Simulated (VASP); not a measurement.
# Cu3Sb (Fm-3m) in VASP: single point with PBEsol

Aim: the single point of Cu3Sb with PBEsol.

All numbers are computed with VASP 6.6.1; they aren't measurements. Logs are shortened: lines on timing, memory, paths and dates and some standing lists are left out, and cuts for length are marked.

## 1. The cell of the first run

The structure is cubic, space group Fm-3m (No. 225). Conventional cell: a = 6.226 Å, b = 6.226 Å, c = 6.226 Å, α = 90.00°, β = 90.00°, γ = 90.00°. Cu (site symmetry m-3m) has 8 Cu at 2.70 Å and 6 Sb at 3.11 Å within 3.6 Å. Cu (site symmetry -43m) has 10 Cu at 2.70 to 3.11 Å and 4 Sb at 2.70 Å within 3.6 Å. Within 3.6 Å of Sb (site symmetry m-3m) lie 14 Cu at 2.70 to 3.11 Å.

## 2. Single point, PBEsol

Contents of INCAR:

```
SYSTEM = Cu3Sb
PREC     = Accurate       ! precision mode
ENCUT    = 520            ! plane-wave cutoff, eV
EDIFF    = 1E-6           ! SCF threshold, eV
ISMEAR   = 0              ! smearing method
SIGMA    = 0.1            ! smearing width, eV
LREAL    = .FALSE.        ! projectors in reciprocal space
LASPH    = .TRUE.         ! aspherical terms in the spheres
NELM     = 100            ! most SCF steps
ALGO     = Normal         ! electronic algorithm
ISIF     = 2              ! what is computed and relaxed
LWAVE    = .FALSE.        ! write WAVECAR
LCHARG   = .FALSE.        ! write CHGCAR
GGA      = PS             ! functional
NBANDS   = 27             ! bands
```

Contents of KPOINTS:

```
regular mesh
0
G
  12 12 12
  0 0 0
```

Contents of POSCAR:

```
Cu3Sb
1.0
    0.0000000000      3.1129520000      3.1129520000
    3.1129520000      0.0000000000      3.1129520000
    3.1129520000      3.1129520000      0.0000000000
Cu Sb
3 1
Direct
    0.5000000000      0.5000000000      0.5000000000
    0.2500000000      0.2500000000      0.2500000000
    0.7500000000      0.7500000000      0.7500000000
    0.0000000000      0.0000000000      0.0000000000
```

Potentials or basis: VASP PAW PBE potentials, release 64 (Cu, Sb).

Launch:

```bash
$ cat potpaw_PBE.64/Cu/POTCAR potpaw_PBE.64/Sb/POTCAR > POTCAR
$ mpirun -np 1 vasp_std > vasp.out
```

OUTCAR:

```text
SYSTEM = Cu3Sb
   PREC = Accurate
   ENCUT = 520
   EDIFF = 1E-6
   ISMEAR = 0
   LREAL = .FALSE.
   LASPH = .TRUE.
   NELM = 100
   ISIF = 2
   GGA = PS

 ion  position               nearest neighbor table
   1  0.500  0.500  0.500-   2 2.70   2 2.70   2 2.70   2 2.70   3 2.70   3 2.70   3 2.70   3 2.70
                             4 3.11   4 3.11   4 3.11   4 3.11   4 3.11   4 3.11
   2  0.250  0.250  0.250-   4 2.70   4 2.70   4 2.70   1 2.70   4 2.70   1 2.70   1 2.70   1 2.70

   3  0.750  0.750  0.750-   1 2.70   1 2.70   1 2.70   1 2.70   4 2.70   4 2.70   4 2.70   4 2.70

   4  0.000  0.000  0.000-   3 2.70   3 2.70   3 2.70   2 2.70   3 2.70   2 2.70   2 2.70   2 2.70
                             1 3.11   1 3.11   1 3.11   1 3.11   1 3.11   1 3.11

  LATTYP: Found a face centered cubic cell.
 ALAT       =     6.2259040000

  Lattice vectors:

 A1 = (   0.0000000000,   3.1129520000,   3.1129520000)
 A2 = (   3.1129520000,   0.0000000000,   3.1129520000)
 A3 = (   3.1129520000,   3.1129520000,   0.0000000000)

Analysis of symmetry for initial positions (statically):
=====================================================================
 Subroutine PRICEL returns:
 Original cell was already a primitive cell.

 Routine SETGRP: Setting up the symmetry group for a
 face centered cubic supercell.

 Subroutine GETGRP returns: Found 48 space group operations
 (whereof 48 operations were pure point group operations)
 out of a pool of 48 trial point group operations.

The static configuration has the point symmetry O_h .

Analysis of symmetry for dynamics (positions and initial velocities):
=====================================================================
 Subroutine PRICEL returns:
 Original cell was already a primitive cell.

 Routine SETGRP: Setting up the symmetry group for a
 face centered cubic supercell.

 Subroutine GETGRP returns: Found 48 space group operations
 (whereof 48 operations were pure point group operations)
 out of a pool of 48 trial point group operations.

The dynamic configuration has the point symmetry O_h .

 Subroutine INISYM returns: Found 48 space group operations
 (whereof 48 operations are pure point group operations),
 and found     1 'primitive' translations

----------------------------------------------------------------------------------------

                                     Primitive cell

  volume of cell :      60.3319

  direct lattice vectors                    reciprocal lattice vectors
     0.000000000  3.112952000  3.112952000    -0.160619245  0.160619245  0.160619245
     3.112952000  0.000000000  3.112952000     0.160619245 -0.160619245  0.160619245
     3.112952000  3.112952000  0.000000000     0.160619245  0.160619245 -0.160619245

  length of vectors
     4.402378937  4.402378937  4.402378937     0.278200693  0.278200693  0.278200693

  position of ions in fractional coordinates (direct lattice)
     0.500000000  0.500000000  0.500000000
     0.250000000  0.250000000  0.250000000
     0.750000000  0.750000000  0.750000000
     0.000000000  0.000000000  0.000000000

  ion indices of the primitive-cell ions
   primitive index   ion index
                 1           1
                 2           2
                 3           3
                 4           4

----------------------------------------------------------------------------------------

 KPOINTS: regular mesh

Automatic generation of k-mesh.
 Grid dimensions read from file:
 generate k-points for:   12   12   12

 Generating k-lattice:

  Cartesian coordinates                     Fractional coordinates (reciprocal lattice)
    -0.013384937  0.013384937  0.013384937     0.083333333  0.000000000  0.000000000
     0.013384937 -0.013384937  0.013384937     0.000000000  0.083333333  0.000000000
     0.013384937  0.013384937 -0.013384937     0.000000000  0.000000000  0.083333333

  Length of vectors
     0.023183391  0.023183391  0.023183391

  Shift w.r.t. Gamma in fractional coordinates (k-lattice)
     0.000000000  0.000000000  0.000000000

 Subroutine IBZKPT returns following result:
 ===========================================

 Found     72 irreducible k-points:

 Following reciprocal coordinates:
            Coordinates               Weight
  0.000000  0.000000  0.000000      1.000000
  0.083333  0.000000  0.000000      8.000000
  0.166667  0.000000  0.000000      8.000000
  0.250000  0.000000  0.000000      8.000000
  0.333333  0.000000  0.000000      8.000000
  0.416667  0.000000  0.000000      8.000000
[... 16 lines left out ...]
  0.500000  0.166667  0.000000     24.000000
 -0.416667  0.166667  0.000000     24.000000
 [... further k-points ...]
   k-points           NKPTS =     72   k-points in BZ     NKDIM =     72   number of bands    NBANDS=     27
   number of dos      NEDOS =    301   number of ions     NIONS =      4
   total plane-waves  NPLWV =  46656
   dimension x,y,z NGX =    36 NGY =   36 NGZ =   36
   dimension x,y,z NGXF=    72 NGYF=   72 NGZF=   72
   ions per type =               3   1
   NGX,Y,Z   is equivalent  to a cutoff of  13.59, 13.59, 13.59 a.u.
   NGXF,Y,Z  is equivalent  to a cutoff of  27.19, 27.19, 27.19 a.u.
 SYSTEM =  Cu3Sb
   PREC   = accura    normal or accurate (medium, high low for compatibility)
   ISTART =      0    job   : 0-new  1-cont  2-samecut
   ICHARG =      2    charge: 1-file 2-atom 10-const
   ISPIN  =      1    spin polarized calculation?
   LNONCOLLINEAR =      F non collinear calculations
   LSORBIT =      F    spin-orbit coupling
   LASPH  =      T    aspherical Exc in radial PAW
   ENCUT  =  520.0 eV  38.22 Ry    6.18 a.u.   8.19  8.19  8.19*2*pi/ulx,y,z
   NELM   =    100;   NELMIN=  2; NELMDL= -5     # of ELM steps
   EDIFF  = 0.1E-05   stopping-criterion for ELM
   LREAL  =      F    real-space projection
   EDIFFG = 0.1E-04   stopping-criterion for IOM
   NSW    =      0    number of steps for IOM
   IBRION =     -1    ionic relax: 0-MD 1-quasi-New 2-CG
   NFREE  =      0    steps in history (QN), initial steepest desc. (CG)
   ISIF   =      2    stress and relaxation
   ISYM   =      2    0-nonsym 1-usesym 2-fastsym
   POTIM  = 0.5000    time-step for ionic-motion
   TEBEG  =    0.0;   TEEND  =   0.0 temperature during run
   PSTRESS=    0.0 pullay stress
   NELECT =      38.0000    total number of electrons
   NUPDOWN=      -1.0000    fix difference up-down
   EMIN   =  10.00;   EMAX   =-10.00  energy-range for DOS
   EFERMI =   0.00;   METHOD = LEGACY
   ISMEAR =     0;   SIGMA  =   0.10  broadening in eV -4-tet -1-fermi 0-gaus
   EFERMI_NEDOS =   21; number of points for ismear=-14 and -15
   IALGO  =     38    algorithm
   IMIX   =      4    mixing-type and parameters
     AMIX     =   0.40;   BMIX     =  1.00
     AMIX_MAG =   1.60;   BMIX_MAG =  1.00
  volume/ion in A,a.u.               =      15.08       101.79
  Fermi-wavevector in a.u.,A,eV,Ry     =   1.403310  2.651871 26.793665  1.969279
  Thomas-Fermi vector in A             =   2.525985
   LORBIT       =      0    0 simple, 1 ext, 2 COOP (PROOUT), +10 PAW based schemes
   GGA     = PS    functional components
   LHFCALC =     F    Hartree Fock is set to
   AEXX    =    0.0000 exact exchange contribution
   IVDW    =     0    specifies the selected vdW correction
   LEPSILON=     F    determine dielectric tensor
   LRPA    =     F    only Hartree local field effects (RPA)
 non-spin polarized calculation
 Gauss-broadening in eV      SIGMA  =   0.10
  energy-cutoff  :      520.00
  volume of cell :       60.33
 maximum number of plane-waves:      1660
 NGX is ok and might be reduce to    36
   NGX = 17   NGY = 17   NGZ = 17

 number of electron      37.9999971 magnetization

 Free energy of the ion-electron system (eV)
  ---------------------------------------------------
  ext. energy  EPLUGINS =         0.00000000
  ---------------------------------------------------
  free energy    TOTEN  =       -16.77837835 eV

  energy without entropy =      -16.77250435  energy(sigma->0) =      -16.77544135

 E-fermi :   8.8888     XC(G=0): -11.9968

 val. band max:        8.8841123691   @ k =  -0.3333   0.0833   0.0000
 cond. band min:       8.9100760181   @ k =   0.5000   0.0000   0.0000
 fundamental gap:      0.0259636490
 Fermi energy:         8.8887800769

 k-point     1 :       0.0000    0.0000    0.0000
  band No.  band energies     occupation
      1      -3.6854      2.00000
      2       3.8854      2.00000
      3       3.8854      2.00000
      4       3.8854      2.00000
      5       4.4517      2.00000
      6       4.4517      2.00000
[... 19 lines left out ...]
     26      13.4755      0.00000
     27      13.4755      0.00000

 k-point     2 :       0.0833    0.0000    0.0000
  band No.  band energies     occupation
      1      -3.6153      2.00000
      2       3.7518      2.00000
      3       3.8814      2.00000
      4       3.8814      2.00000
      5       4.4840      2.00000
      6       4.4840      2.00000
[... 19 lines left out ...]
     26      13.3893      0.00000
     27      13.7951      0.00000

 k-point     3 :       0.1667    0.0000    0.0000
  band No.  band energies     occupation
      1      -3.4096      2.00000
      2       3.3571      2.00000
      3       3.8755      2.00000
      4       3.8755      2.00000
      5       4.5693      2.00000
      6       4.5693      2.00000
[... 19 lines left out ...]
     26      13.4818      0.00000
     27      15.2601      0.00000

 k-point     4 :       0.2500    0.0000    0.0000
  band No.  band energies     occupation
      1      -3.0852      2.00000
      2       2.7294      2.00000
      3       3.8762      2.00000
      4       3.8762      2.00000
      5       4.6814      2.00000
      6       4.6814      2.00000
[... 19 lines left out ...]
     26      14.1074      0.00000
     27      17.1513      0.00000
[... 516 lines left out ...]
      4       4.0349      2.00000
      5       4.6097      2.00000
      6       4.7898      2.00000
[... 19 lines left out ...]
     26      17.2597      0.00000
     27      18.7891      0.00000

 k-point    23 :       0.5000    0.1667    0.0000
  band No.  band energies     occupation
      1      -2.0470      2.00000
      2       1.4514      2.00000
      3       3.4655      2.00000
      4       4.0041      2.00000
      5       4.5749      2.00000
      6       4.8467      2.00000
[... 19 lines left out ...]
     26      17.3571      0.00000
     27      18.0466      0.00000

 k-point    24 :      -0.4167    0.1667    0.0000
  band No.  band energies     occupation
      1      -1.9954      2.00000
      2       1.3887      2.00000
      3       3.4149      2.00000
      4       3.9536      2.00000
      5       4.5682      2.00000
      6       4.8859      2.00000
[... 19 lines left out ...]
     26      15.8863      0.00000
     27      19.3235      0.00000

 [... further k-points ...]
[... 5 lines left out ...]
  --------------------------------------------------------------------------------------
  -------------------------------------------------------------------------------------
  Total       -1.6336890     -1.6336890     -1.6336890      0.0000000      0.0000000     -0.0000000
  in kB      -43.3843098    -43.3843098    -43.3843098      0.0000000      0.0000000     -0.0000000
  external PRESSURE =     -43.3843098 kB  Pullay stress =       0.0000000 kB

 VOLUME and BASIS-vectors are now :
 -----------------------------------------------------------------------------
  energy-cutoff  :      520.00
  volume of cell :       60.33
      direct lattice vectors                 reciprocal lattice vectors
     0.000000000  3.112952000  3.112952000    -0.160619245  0.160619245  0.160619245
     3.112952000  0.000000000  3.112952000     0.160619245 -0.160619245  0.160619245
     3.112952000  3.112952000  0.000000000     0.160619245  0.160619245 -0.160619245

 POSITION                                       TOTAL-FORCE (eV/Angst)
 -----------------------------------------------------------------------------------
      3.11295      3.11295      3.11295        -0.000000      0.000000     -0.000000
      1.55648      1.55648      1.55648         0.000000      0.000000      0.000000
      4.66943      4.66943      4.66943        -0.000000     -0.000000     -0.000000
      0.00000      0.00000      0.00000        -0.000000      0.000000     -0.000000
 -----------------------------------------------------------------------------------
    total drift:                                0.000000      0.000000      0.000000

  FREE ENERGIE OF THE ION-ELECTRON SYSTEM (eV)
  ---------------------------------------------------
  free  energy   TOTEN  =       -16.7783783530 eV

  energy  without entropy=      -16.7725043538  energy(sigma->0) =      -16.77544135
```

Run time: 2.4 min. Hardware: 1 thread of AMD EPYC 7R43 (Zen 3), shared host; peak memory 0.23 GiB.

What came out:

- Free energy: -16.7784 eV
- Pressure: -4.3 GPa
- Band gap on the k mesh: zero (band 19 reaches 9.49 eV, above the bottom of band 20 at 8.32 eV)

Caveat: the PAW data sets were made with another functional, which shifts forces and pressure a little; spin-orbit coupling is left out, which moves the levels of the heavy elements.
